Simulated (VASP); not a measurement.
# ZnNi (P4/mmm) in VASP: a series of runs

ZnNi is run at these levels: r2SCAN; tasks: single point.

Everything below comes from runs of VASP 6.6.1. Logs are shortened: lines on timing, memory, paths and dates and some standing lists are left out, and cuts for length are marked.

## Step 1: The cell of the first run

The structure is tetragonal, space group P4/mmm (No. 123). The conventional cell has a = 2.754 Å, b = 2.754 Å, c = 3.214 Å, α = 90.00°, β = 90.00°, γ = 90.00°. Zn (site symmetry 4/mmm) has 8 Ni at 2.52 Å and 6 Zn at 2.75 to 3.21 Å within 3.3 Å. Ni (site symmetry 4/mmm) has 8 Zn at 2.52 Å and 6 Ni at 2.75 to 3.21 Å within 3.3 Å.

## Step 2: Single point, r2SCAN, collinear spin, ferromagnetic start

Contents of POSCAR:

```
ZnNi
1.0
    2.7541809127      0.0000000000      0.0000000000
    0.0000000000      2.7541809127      0.0000000000
    0.0000000000      0.0000000000      3.2140000000
Zn Ni
1 1
Direct
    0.5000000000      0.5000000000      0.5000000000
    0.0000000000      0.0000000000      0.0000000000
```

Contents of INCAR.step1:

```
PREC = Accurate
ENCUT = 520
ISMEAR = 0
SIGMA = 0.1
LREAL = F
LASPH = T
NELM = 150
ISPIN = 2
MAGMOM = 0 2
LMAXMIX = 4
NBANDS = 22
GGA = PE
ALGO = Normal
EDIFF = 1E-4
LWAVE = T
LCHARG = F
```

Contents of INCAR.step2:

```
PREC = Accurate
ENCUT = 520
EDIFF = 1E-6
ISMEAR = 0
SIGMA = 0.1
LREAL = F
LASPH = T
NELM = 150
ALGO = Normal
ISIF = 2
LWAVE = F
LCHARG = F
ISPIN = 2
MAGMOM = 0 2
LORBIT = 11
LMAXMIX = 4
METAGGA = R2SCAN
LMIXTAU = T
NBANDS = 22
ISTART = 1
```

Contents of KPOINTS:

```
Automatic mesh
0
Gamma
  6 6 6
```

Potentials or basis: VASP PAW PBE potentials, release 64 (Zn, Ni).

Run with:

```sh
$ cat potpaw_PBE.64/Zn/POTCAR potpaw_PBE.64/Ni/POTCAR > POTCAR
$ cp INCAR.step1 INCAR
$ mpirun -np 1 vasp_std > vasp.out
$ cp INCAR.step2 INCAR
$ mpirun -np 1 vasp_std > vasp.out
```

OUTCAR:

```text
PREC = Accurate
   ENCUT = 520
   EDIFF = 1E-6
   ISMEAR = 0
   LREAL = F
   LASPH = T
   NELM = 150
   ISIF = 2
   ISPIN = 2
   LORBIT = 11
   METAGGA = R2SCAN
   ISTART = 1

 ion  position               nearest neighbor table
   1  0.500  0.500  0.500-   2 2.52   2 2.52   2 2.52   2 2.52   2 2.52   2 2.52   2 2.52   2 2.52

   2  0.000  0.000  0.000-   1 2.52   1 2.52   1 2.52   1 2.52   1 2.52   1 2.52   1 2.52   1 2.52

  LATTYP: Found a simple tetragonal cell.
 ALAT       =     2.7541809127
 C/A-ratio  =     1.1669531167

  Lattice vectors:

 A1 = (   2.7541809127,   0.0000000000,   0.0000000000)
 A2 = (   0.0000000000,   2.7541809127,   0.0000000000)
 A3 = (   0.0000000000,   0.0000000000,   3.2140000000)

Analysis of symmetry for initial positions (statically):
=====================================================================
 Subroutine PRICEL returns:
 Original cell was already a primitive cell.

 Routine SETGRP: Setting up the symmetry group for a
 simple tetragonal supercell.

 Subroutine GETGRP returns: Found 16 space group operations
 (whereof 16 operations were pure point group operations)
 out of a pool of 16 trial point group operations.

The static configuration has the point symmetry D_4h.

Analysis of symmetry for dynamics (positions and initial velocities):
=====================================================================
 Subroutine PRICEL returns:
 Original cell was already a primitive cell.

 Routine SETGRP: Setting up the symmetry group for a
 simple tetragonal supercell.

 Subroutine GETGRP returns: Found 16 space group operations
 (whereof 16 operations were pure point group operations)
 out of a pool of 16 trial point group operations.

The dynamic configuration has the point symmetry D_4h.

Analysis of structural, dynamic, and magnetic symmetry:
=====================================================================
 Subroutine PRICEL returns:
 Original cell was already a primitive cell.

 Routine SETGRP: Setting up the symmetry group for a
 simple tetragonal supercell.

 Subroutine GETGRP returns: Found 16 space group operations
 (whereof 16 operations were pure point group operations)
 out of a pool of 16 trial point group operations.

The overall configuration has the point symmetry D_4h.

 Subroutine INISYM returns: Found 16 space group operations
 (whereof 16 operations are pure point group operations),
 and found     1 'primitive' translations

----------------------------------------------------------------------------------------

                                     Primitive cell

  volume of cell :      24.3798

  direct lattice vectors                    reciprocal lattice vectors
     2.754180913  0.000000000  0.000000000     0.363084355  0.000000000  0.000000000
     0.000000000  2.754180913  0.000000000     0.000000000  0.363084355  0.000000000
     0.000000000  0.000000000  3.214000000     0.000000000  0.000000000  0.311138768

  length of vectors
     2.754180913  2.754180913  3.214000000     0.363084355  0.363084355  0.311138768

  position of ions in fractional coordinates (direct lattice)
     0.500000000  0.500000000  0.500000000
     0.000000000  0.000000000  0.000000000

  ion indices of the primitive-cell ions
   primitive index   ion index
                 1           1
                 2           2

----------------------------------------------------------------------------------------

 KPOINTS: Automatic mesh

Automatic generation of k-mesh.
 Grid dimensions read from file:
 generate k-points for:    6    6    6

 Generating k-lattice:

  Cartesian coordinates                     Fractional coordinates (reciprocal lattice)
     0.060514059  0.000000000  0.000000000     0.166666667  0.000000000  0.000000000
     0.000000000  0.060514059  0.000000000     0.000000000  0.166666667  0.000000000
     0.000000000  0.000000000  0.051856461     0.000000000  0.000000000  0.166666667

  Length of vectors
     0.060514059  0.060514059  0.051856461

  Shift w.r.t. Gamma in fractional coordinates (k-lattice)
     0.000000000  0.000000000  0.000000000

 Subroutine IBZKPT returns following result:
 ===========================================

 Found     40 irreducible k-points:

 Following reciprocal coordinates:
            Coordinates               Weight
  0.000000  0.000000  0.000000      1.000000
  0.166667  0.000000  0.000000      4.000000
  0.333333  0.000000  0.000000      4.000000
  0.500000  0.000000  0.000000      2.000000
  0.166667  0.166667  0.000000      4.000000
  0.333333  0.166667  0.000000      8.000000
[... 16 lines left out ...]
  0.333333  0.000000  0.333333      8.000000
  0.500000  0.000000  0.333333      4.000000
 [... further k-points ...]
   k-points           NKPTS =     40   k-points in BZ     NKDIM =     40   number of bands    NBANDS=     22
   number of dos      NEDOS =    301   number of ions     NIONS =      2
   total plane-waves  NPLWV =   9600
   dimension x,y,z NGX =    20 NGY =   20 NGZ =   24
   dimension x,y,z NGXF=    40 NGYF=   40 NGZF=   48
   ions per type =               1   1
   NGX,Y,Z   is equivalent  to a cutoff of  12.07, 12.07, 12.41 a.u.
   NGXF,Y,Z  is equivalent  to a cutoff of  24.14, 24.14, 24.83 a.u.
 SYSTEM =  unknown system
   PREC   = accura    normal or accurate (medium, high low for compatibility)
   ISTART =      1    job   : 0-new  1-cont  2-samecut
   ICHARG =      0    charge: 1-file 2-atom 10-const
   ISPIN  =      2    spin polarized calculation?
   LNONCOLLINEAR =      F non collinear calculations
   LSORBIT =      F    spin-orbit coupling
   LASPH  =      T    aspherical Exc in radial PAW
   ENCUT  =  520.0 eV  38.22 Ry    6.18 a.u.   5.12  5.12  5.98*2*pi/ulx,y,z
   NELM   =    150;   NELMIN=  2; NELMDL=  0     # of ELM steps
   EDIFF  = 0.1E-05   stopping-criterion for ELM
   LREAL  =      F    real-space projection
   EDIFFG = 0.1E-04   stopping-criterion for IOM
   NSW    =      0    number of steps for IOM
   IBRION =     -1    ionic relax: 0-MD 1-quasi-New 2-CG
   NFREE  =      0    steps in history (QN), initial steepest desc. (CG)
   ISIF   =      2    stress and relaxation
   ISYM   =      2    0-nonsym 1-usesym 2-fastsym
   POTIM  = 0.5000    time-step for ionic-motion
   TEBEG  =    0.0;   TEEND  =   0.0 temperature during run
   PSTRESS=    0.0 pullay stress
   NELECT =      22.0000    total number of electrons
   NUPDOWN=      -1.0000    fix difference up-down
   EMIN   =  10.00;   EMAX   =-10.00  energy-range for DOS
   EFERMI =   0.00;   METHOD = LEGACY
   ISMEAR =     0;   SIGMA  =   0.10  broadening in eV -4-tet -1-fermi 0-gaus
   EFERMI_NEDOS =   21; number of points for ismear=-14 and -15
   IALGO  =     38    algorithm
   IMIX   =      4    mixing-type and parameters
     AMIX     =   0.40;   BMIX     =  1.00
     AMIX_MAG =   1.60;   BMIX_MAG =  1.00
  volume/ion in A,a.u.               =      12.19        82.26
  Fermi-wavevector in a.u.,A,eV,Ry     =   1.581996  2.989539 34.051467  2.502712
  Thomas-Fermi vector in A             =   2.681987
   LORBIT       =     11    0 simple, 1 ext, 2 COOP (PROOUT), +10 PAW based schemes
   METAGGA = R2SCAN    functional components
   LHFCALC =     F    Hartree Fock is set to
   AEXX    =    0.0000 exact exchange contribution
   IVDW    =     0    specifies the selected vdW correction
   LEPSILON=     F    determine dielectric tensor
   LRPA    =     F    only Hartree local field effects (RPA)
 spin polarized calculation
 Gauss-broadening in eV      SIGMA  =   0.10
  energy-cutoff  :      520.00
  volume of cell :       24.38
 maximum number of plane-waves:       672
   NGX = 11   NGY = 11   NGZ = 11

 number of electron      21.9999995 magnetization       0.0000122

 number of electron      21.9999995 magnetization      -0.0000047

 Free energy of the ion-electron system (eV)
  ---------------------------------------------------
  ext. energy  EPLUGINS =         0.00000000
  ---------------------------------------------------
  free energy    TOTEN  =       -21.32196615 eV

  energy without entropy =      -21.31675644  energy(sigma->0) =      -21.31936129

 E-fermi :   5.7586     XC(G=0): -13.8016

 val. band max:        5.7342201140   @ k =   0.5000   0.0000   0.3333
 cond. band min:       5.7883395809   @ k =   0.5000   0.3333   0.1667
 fundamental gap:      0.0541194669
 Fermi energy:         5.7585944908

 spin component 1

 k-point     1 :       0.0000    0.0000    0.0000
  band No.  band energies     occupation
      1      -4.5831      1.00000
      2      -2.1193      1.00000
      3      -2.0317      1.00000
      4      -1.2723      1.00000
      5      -1.2723      1.00000
      6      -1.1226      1.00000
[... 14 lines left out ...]
     21      32.1364      0.00000
     22      33.7993      0.00000
[... 552 lines left out ...]
  band No.  band energies     occupation
      1      -2.0931      1.00000
      2      -2.0032      1.00000
      3      -1.4567      1.00000
      4      -1.3109      1.00000
      5      -1.2031      1.00000
      6       1.7131      1.00000
[... 14 lines left out ...]
     21      29.8258      0.00000
     22      30.4102      0.00000

 [... further k-points ...]

 spin component 2

 k-point     1 :       0.0000    0.0000    0.0000
  band No.  band energies     occupation
      1      -4.5832      1.00000
      2      -2.1193      1.00000
      3      -2.0317      1.00000
      4      -1.2723      1.00000
      5      -1.2723      1.00000
      6      -1.1226      1.00000
[... 14 lines left out ...]
     21      32.1364      0.00000
     22      33.7993      0.00000
[... 552 lines left out ...]
  band No.  band energies     occupation
      1      -2.0931      1.00000
      2      -2.0032      1.00000
      3      -1.4567      1.00000
      4      -1.3109      1.00000
      5      -1.2031      1.00000
      6       1.7131      1.00000
[... 14 lines left out ...]
     21      29.8258      0.00000
     22      30.4102      0.00000

 [... further k-points ...]

------------------------ aborting loop because EDIFF is reached ----------------------------------------

  FORCE on cell =-STRESS in cart. coord.  units (eV):
  Direction    XX          YY          ZZ          XY          YZ          ZX
  --------------------------------------------------------------------------------------
  -------------------------------------------------------------------------------------
  Total       -1.0846466     -1.0846466     -0.9974029      0.0000000      0.0000000      0.0000000
  in kB      -71.2800551    -71.2800551    -65.5466389      0.0000000      0.0000000      0.0000000
  external PRESSURE =     -69.3689163 kB  Pullay stress =       0.0000000 kB

 VOLUME and BASIS-vectors are now :
 -----------------------------------------------------------------------------
  energy-cutoff  :      520.00
  volume of cell :       24.38
      direct lattice vectors                 reciprocal lattice vectors
     2.754180913  0.000000000  0.000000000     0.363084355  0.000000000  0.000000000
     0.000000000  2.754180913  0.000000000     0.000000000  0.363084355  0.000000000
     0.000000000  0.000000000  3.214000000     0.000000000  0.000000000  0.311138768

 POSITION                                       TOTAL-FORCE (eV/Angst)
 -----------------------------------------------------------------------------------
      1.37709      1.37709      1.60700         0.000000      0.000000      0.000000
      0.00000      0.00000      0.00000         0.000000      0.000000      0.000000
 -----------------------------------------------------------------------------------
    total drift:                               -0.000000      0.000000      0.000000

  FREE ENERGIE OF THE ION-ELECTRON SYSTEM (eV)
  ---------------------------------------------------
  free  energy   TOTEN  =       -21.3219661459 eV

  energy  without entropy=      -21.3167564420  energy(sigma->0) =      -21.31936129

 total charge

# of ion       s       p       d       tot
------------------------------------------
    1        0.598   0.545   9.759  10.902
    2        0.432   0.429   8.437   9.298
--------------------------------------------------
tot          1.030   0.974  18.196  20.200

 magnetization (x)

# of ion       s       p       d       tot
------------------------------------------
    1       -0.000  -0.000   0.000  -0.000
    2       -0.000  -0.000  -0.000  -0.000
--------------------------------------------------
tot         -0.000  -0.000  -0.000  -0.000
```

It took 63 s on 1 thread of Intel Xeon Platinum 8488C (Sapphire Rapids), shared host; peak memory 0.16 GiB.

What came out:

```yaml
Free_energy: -21.3220 eV
Pressure: -6.9 GPa
Band_gap_on_the_k_mesh: zero (filled and empty bands overlap)
Net_moment: 0.00 μB per cell
Valence_electrons_inside_the_program's_atomic_spheres: Zn 10.90; Ni 9.30
```

Stress tensor (GPa, compression positive):
```
-7.13  0.00  0.00
 0.00 -7.13  0.00
 0.00  0.00 -6.55
```

Caveat: the k points lie up to 0.38 Å⁻¹ apart; the starting moments collapsed, and a magnetic state may lie lower; the PAW data sets were made with another functional, which shifts forces and pressure a little.

[end of part 1 of 2]
